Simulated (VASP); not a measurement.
ZrS$_{2}$ (1T layered): the band gap from VASP (plane waves, PAW) at several levels of theory. Gaps are without spin-orbit coupling. Each level names its cell: its own relaxed one, PBE's, or the starting one. A gap is the smallest over the k-mesh and a band path; hybrids may have named points in place of the path, and GW has the mesh alone. The relaxations had no dispersion term, so PBE stretches the cell between the layers (c = 6.55 Å in the PBE row, against 5.82 Å at the start). The gap depends on this spacing, so the errors of PBE, mBJ and HSE06 mix that of the level with that of the cell. mBJ and HSE06 share a cell from another PBE relaxation, with c = 6.45 Å. mBJ is a potential without an energy functional, so only the levels count.

```
level                                                band gap (eV)  error against measurement (eV)
---------------------------------------------------  -------------  ------------------------------
LDA (own cell)                                                0.46                           -1.24
PBE (own cell) [volume +14 % from the start]                  1.11                           -0.59
PBEsol (own cell)                                             0.76                           -0.94
mBJ (TB09) (PBE cell) [volume +12 % from the start]           1.78                           +0.08
HSE06 (PBE cell) [volume +12 % from the start]                1.94                           +0.24
```

Measured: 1.70 eV (as given by Miłosz Rybak et al., Nanomaterials (2022), arXiv:2210.12074).

The cell of the LDA (own cell) run:

Space group P-3m1 (No. 164); a = b = 3.5979 Å, c = 5.6431 Å, α = β = 90.00°, γ = 120.00°

```
atom  site  symmetry       x       y       z
----  ----  --------  ------  ------  ------
Zr      1a      -3m.  0.0000  0.0000  0.0000
S       2d       3m.  0.3333  0.6667  0.2572
```

Only levels that ran to the end are used. Left out are those held back, those with too coarse a band path, GW runs whose mesh misses a band edge, hybrids' fits of cells that aren't cubic and levels without matching references; a question may draw on a part of the rest.

The compound is ZrS2 in the 1T layered structure.
